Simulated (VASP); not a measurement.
# Ti2Cd (I4/mmm) in VASP: notebook, part 2 of 2

VASP 6.6.1. Earlier steps stand in the parts before.

### 4 Single point, r2SCAN (biaxial strain in the a-b plane: -4.0 %, then relaxed in part)

Input file POSCAR:

```
Ti2Cd
1.0
    2.7270095508      0.0000000000      0.0000000000
    0.0000000000      2.7270095508      0.0000000000
    0.0000000000      0.0000000000     13.8773262202
Ti Cd
4 2
Direct
    0.0000000000      0.0000000000      0.3230510118
    0.5000000000      0.5000000000      0.1769489882
    0.5000000000      0.5000000000      0.8230510118
    0.0000000000      0.0000000000      0.6769489882
    0.0000000000      0.0000000000      0.0000000000
    0.5000000000      0.5000000000      0.5000000000
```

Input file INCAR.step1:

```
SYSTEM = Ti2Cd
PREC = Accurate
ENCUT = 550
ISMEAR = 0
SIGMA = 0.1
LREAL = .False.
LASPH = .True.
NELM = 120
NBANDS = 45
GGA = PE
ALGO = Normal
EDIFF = 1E-5
LWAVE = .True.
LCHARG = .False.
GGA_COMPAT = .False.
```

Input file INCAR.step2:

```
SYSTEM = Ti2Cd
PREC = Accurate
ENCUT = 550
EDIFF = 1E-6
ISMEAR = 0
SIGMA = 0.1
LREAL = .False.
LASPH = .True.
NELM = 120
ALGO = Normal
ISIF = 2
LWAVE = .False.
LCHARG = .False.
METAGGA = R2SCAN
LMIXTAU = .True.
NBANDS = 45
ISTART = 1
GGA_COMPAT = .False.
```

Input file KPOINTS:

```
regular mesh
0
Gamma
  12 12 4
  0 0 0
```

Potentials or basis: VASP PAW PBE potentials, release 64 (Ti_sv, Cd).

On the command line:

```
> cat potpaw_PBE.64/Ti_sv/POTCAR potpaw_PBE.64/Cd/POTCAR > POTCAR
> cp INCAR.step1 INCAR
> mpirun -np 1 vasp_std > vasp.out
> cp INCAR.step2 INCAR
> mpirun -np 1 vasp_std > vasp.out
```

OUTCAR:

```text
SYSTEM = Ti2Cd
   PREC = Accurate
   ENCUT = 550
   EDIFF = 1E-6
   ISMEAR = 0
   LREAL = .False.
   LASPH = .True.
   NELM = 120
   ISIF = 2
   METAGGA = R2SCAN
   ISTART = 1

 ion  position               nearest neighbor table
   1  0.000  0.000  0.323-   2 2.80   2 2.80   2 2.80   2 2.80   6 3.12   6 3.12   6 3.12   6 3.12

   2  0.500  0.500  0.177-   1 2.80   1 2.80   1 2.80   1 2.80   5 3.12   5 3.12   5 3.12   5 3.12

   3  0.500  0.500  0.823-   4 2.80   4 2.80   4 2.80   4 2.80   5 3.12   5 3.12   5 3.12   5 3.12

   4  0.000  0.000  0.677-   3 2.80   3 2.80   3 2.80   3 2.80   6 3.12   6 3.12   6 3.12   6 3.12

   5  0.000  0.000  0.000-   2 3.12   3 3.12   2 3.12   3 3.12   2 3.12   3 3.12   2 3.12   3 3.12

   6  0.500  0.500  0.500-   1 3.12   4 3.12   1 3.12   4 3.12   1 3.12   4 3.12   1 3.12   4 3.12

  LATTYP: Found a simple tetragonal cell.
 ALAT       =     2.7270095508
 C/A-ratio  =     5.0888440109

  Lattice vectors:

 A1 = (   2.7270095508,   0.0000000000,   0.0000000000)
 A2 = (   0.0000000000,   2.7270095508,   0.0000000000)
 A3 = (   0.0000000000,   0.0000000000,  13.8773262202)

Analysis of symmetry for initial positions (statically):
=====================================================================
 Subroutine PRICEL returns following result:

  LATTYP: Found a body centered tetragonal cell.
 ALAT       =     2.7270095508
 C/A-ratio  =     5.0888440109

  Lattice vectors:

 A1 = (  -1.3635047754,   1.3635047754,   6.9386631101)
 A2 = (   1.3635047754,  -1.3635047754,   6.9386631101)
 A3 = (   1.3635047754,   1.3635047754,  -6.9386631101)

   2 primitive cells build up your supercell.

 Routine SETGRP: Setting up the symmetry group for a
[... 149 lines left out ...]
   EFERMI_NEDOS =   21; number of points for ismear=-14 and -15
   IALGO  =     38    algorithm
   IMIX   =      4    mixing-type and parameters
     AMIX     =   0.40;   BMIX     =  1.00
     AMIX_MAG =   1.60;   BMIX_MAG =  1.00
  volume/ion in A,a.u.               =      17.20       116.07
  Fermi-wavevector in a.u.,A,eV,Ry     =   1.451976  2.743836 28.684250  2.108233
  Thomas-Fermi vector in A             =   2.569411
   LORBIT       =      0    0 simple, 1 ext, 2 COOP (PROOUT), +10 PAW based schemes
   METAGGA = R2SCAN    functional components
   LHFCALC =     F    Hartree Fock is set to
   AEXX    =    0.0000 exact exchange contribution
   IVDW    =     0    specifies the selected vdW correction
   LEPSILON=     F    determine dielectric tensor
   LRPA    =     F    only Hartree local field effects (RPA)
 non-spin polarized calculation
 Gauss-broadening in eV      SIGMA  =   0.10
  energy-cutoff  :      550.00
  volume of cell :      103.20
 maximum number of plane-waves:      3104
 NGX is ok and might be reduce to    24
   NGX = 11   NGY = 11   NGZ = 53

 number of electron      72.0000003 magnetization

 Free energy of the ion-electron system (eV)
  ---------------------------------------------------
  ext. energy  EPLUGINS =         0.00000000
  ---------------------------------------------------
  free energy    TOTEN  =       -92.31059502 eV

  energy without entropy =      -92.29210146  energy(sigma->0) =      -92.30134824

 E-fermi :   6.8784     XC(G=0): -12.7049

 val. band max:        6.8666294507   @ k =   0.0833   0.0000   0.0000
 cond. band min:       6.8789567164   @ k =   0.4167   0.0833   0.0000
 fundamental gap:      0.0123272657
 Fermi energy:         6.8784270205

 k-point     1 :       0.0000    0.0000    0.0000
  band No.  band energies     occupation
      1     -52.1457      2.00000
      2     -52.1457      2.00000
      3     -52.0144      2.00000
      4     -52.0143      2.00000
      5     -27.5149      2.00000
      6     -27.5134      2.00000
[... 1141 lines left out ...]
     44       9.5005      0.00000
     45       9.7665      0.00000

 [... further k-points ...]

------------------------ aborting loop because EDIFF is reached ----------------------------------------

  FORCE on cell =-STRESS in cart. coord.  units (eV):
  Direction    XX          YY          ZZ          XY          YZ          ZX
  --------------------------------------------------------------------------------------
  -------------------------------------------------------------------------------------
  Total        6.7152265      6.7152265      0.3121395      0.0000000      0.0000000      0.0000000
  in kB      104.2538567    104.2538567      4.8459637      0.0000000      0.0000000      0.0000000
  external PRESSURE =      71.1178924 kB  Pullay stress =       0.0000000 kB

 VOLUME and BASIS-vectors are now :
 -----------------------------------------------------------------------------
  energy-cutoff  :      550.00
  volume of cell :      103.20
      direct lattice vectors                 reciprocal lattice vectors
     2.727009551  0.000000000  0.000000000     0.366702053  0.000000000  0.000000000
     0.000000000  2.727009551  0.000000000     0.000000000  0.366702053  0.000000000
     0.000000000  0.000000000 13.877326220     0.000000000  0.000000000  0.072059991

 POSITION                                       TOTAL-FORCE (eV/Angst)
 -----------------------------------------------------------------------------------
      0.00000      0.00000      4.48308        -0.000000     -0.000000      0.017012
      1.36350      1.36350      2.45558         0.000000     -0.000000     -0.017012
      1.36350      1.36350     11.42175        -0.000000      0.000000      0.017012
      0.00000      0.00000      9.39424         0.000000     -0.000000     -0.017012
      0.00000      0.00000      0.00000        -0.000000     -0.000000      0.000000
      1.36350      1.36350      6.93866        -0.000000     -0.000000      0.000000
 -----------------------------------------------------------------------------------
    total drift:                                0.000000     -0.000000      0.000000

  FREE ENERGIE OF THE ION-ELECTRON SYSTEM (eV)
  ---------------------------------------------------
  free  energy   TOTEN  =       -92.3105950199 eV

  energy  without entropy=      -92.2921014628  energy(sigma->0) =      -92.30134824
```

It took 48 min on 1 thread of Oxide Virtual Turin-like, shared host; peak memory 0.46 GiB.

Results:

* Free energy: -92.3106 eV
* Pressure: 7.1 GPa
* Largest force: 0.017 eV/Å
* Band gap on the k mesh: zero (bands 36 and 37 overlap by 1.08 eV)

Forces in eV/Å, atoms in the order of the input:
```
Ti   0.000  0.000  0.017
Ti   0.000  0.000 -0.017
Ti   0.000  0.000  0.017
Ti   0.000  0.000 -0.017
Cd   0.000  0.000  0.000
Cd   0.000  0.000  0.000
```

Caveat: the cell differs from its parent crystal (biaxial strain in the a-b plane: -4.0 %, then relaxed in part); the stress differs along the axes, from 0 to 10 GPa; the PAW data sets were made with another functional, which shifts forces and pressure a little.

### 5 Single point, r2SCAN (biaxial strain in the a-b plane: +4.0 %, then relaxed in part)

Input file POSCAR:

```
Ti2Cd
1.0
    2.9542603466      0.0000000000      0.0000000000
    0.0000000000      2.9542603466      0.0000000000
    0.0000000000      0.0000000000     12.9156213252
Ti Cd
4 2
Direct
    0.0000000000      0.0000000000      0.3236303285
    0.5000000000      0.5000000000      0.1763696715
    0.5000000000      0.5000000000      0.8236303285
    0.0000000000      0.0000000000      0.6763696715
    0.0000000000      0.0000000000      0.0000000000
    0.5000000000      0.5000000000      0.5000000000
```

Input file INCAR.step1:

```
  ALGO = Normal
  EDIFF = 1E-5
  ENCUT = 550
  GGA = PE
  GGA_COMPAT = False
  ISMEAR = 0
  LASPH = True
  LCHARG = False
  LREAL = False
  LWAVE = True
  NBANDS = 45
  NELM = 120
  PREC = Accurate
  SIGMA = 0.1
```

Input file INCAR.step2:

```
  ALGO = Normal
  EDIFF = 1E-6
  ENCUT = 550
  GGA_COMPAT = False
  ISIF = 2
  ISMEAR = 0
  ISTART = 1
  LASPH = True
  LCHARG = True
  LELF = True
  LMIXTAU = True
  LREAL = False
  LVHAR = True
  LWAVE = False
  METAGGA = R2SCAN
  NBANDS = 45
  NELM = 120
  PREC = Accurate
  SIGMA = 0.1
```

Input file KPOINTS:

```
k-points
0
Gamma
  12 12 4
```

On the command line:

```
> cat potpaw_PBE.64/Ti_sv/POTCAR potpaw_PBE.64/Cd/POTCAR > POTCAR
> cp INCAR.step1 INCAR
> mpirun -np 1 vasp_std > vasp.out
> cp INCAR.step2 INCAR
> mpirun -np 1 vasp_std > vasp.out
```

Wall time 25 min (1 thread of Oxide Virtual Turin-like, shared host); peak memory 0.46 GiB.

It converged, with:

| Item | Value |
| --- | --- |
| Free energy | -92.4322 eV |
| Pressure | -2.9 GPa |
| Largest force | 0.015 eV/Å |
| Band gap on the k mesh | zero (bands 36 and 37 overlap by 0.28 eV) |

Forces in eV/Å, atoms in the order of the input:
```
Ti   0.000  0.000  0.015
Ti   0.000  0.000 -0.015
Ti   0.000  0.000  0.015
Ti   0.000  0.000 -0.015
Cd   0.000  0.000  0.000
Cd   0.000  0.000  0.000
```

Stress tensor (GPa, compression positive):
```
-4.55  0.00  0.00
 0.00 -4.55  0.00
 0.00  0.00  0.36
```

Levels at points of the mesh, in eV from the Fermi level:
```csv
k point,band 33,band 34,band 35,band 36,band 37,band 38,band 39,band 40
"(0.00, 0.00, 0.00)",-1.62,-1.59,-0.42,0.14,0.17,0.47,1.05,1.05
"(0.50, 0.00, 0.00)",-1.18,-1.18,-1.14,-1.14,0.37,0.37,0.40,0.40
"(0.50, 0.50, 0.00)",-1.15,-1.15,-0.40,-0.40,1.22,1.22,1.63,1.63
"(0.00, 0.00, 0.50)",-1.60,-1.60,-0.03,-0.03,0.15,0.15,1.10,1.10
"(0.50, 0.00, 0.50)",-1.47,-1.47,-0.87,-0.87,0.36,0.36,0.39,0.39
"(0.50, 0.50, 0.50)",-1.44,-1.44,0.23,0.23,0.23,0.23,2.07,2.07
```

Caveat: the cell differs from its parent crystal (biaxial strain in the a-b plane: +4.0 %, then relaxed in part); the PAW data sets were made with another functional, which shifts forces and pressure a little.

### 6 Overview

| cell | gap on the mesh (eV) | pressure (GPa) | largest force (eV/Å) |
| --- | --- | --- | --- |
| a = 3.011, b = 3.011, c = 12.137 Å, 6 atoms, atomic positions A | none | -0.4 | 0.01 |
| a = 2.784, b = 2.784, c = 13.703 Å, 6 atoms, atomic positions B | none | 3.4 | 0.02 |
| a = 2.727, b = 2.727, c = 13.877 Å, 6 atoms, atomic positions C | none | 7.1 | 0.02 |
| a = 2.954, b = 2.954, c = 12.916 Å, 6 atoms, atomic positions D | none | -2.9 | 0.02 |

Alike in all rows: task single point; level r2SCAN; potentials or basis VASP PAW PBE potentials, release 64 (Ti_sv, Cd); no spin polarisation; k mesh 12 × 12 × 4; cutoff (eV) 550; smearing gaussian 0.1 eV.

Caveats: the PAW data sets were made with another functional, which shifts forces and pressure a little; the cell stands under pressure (at least some runs); the stress differs along the axes, from 0 to 10 GPa (at least some runs).

Total energies depend on the potentials used, so only differences within one code and one set of settings carry meaning.

The gap in the log of VASP goes by the Fermi energy; the results here count the filled bands.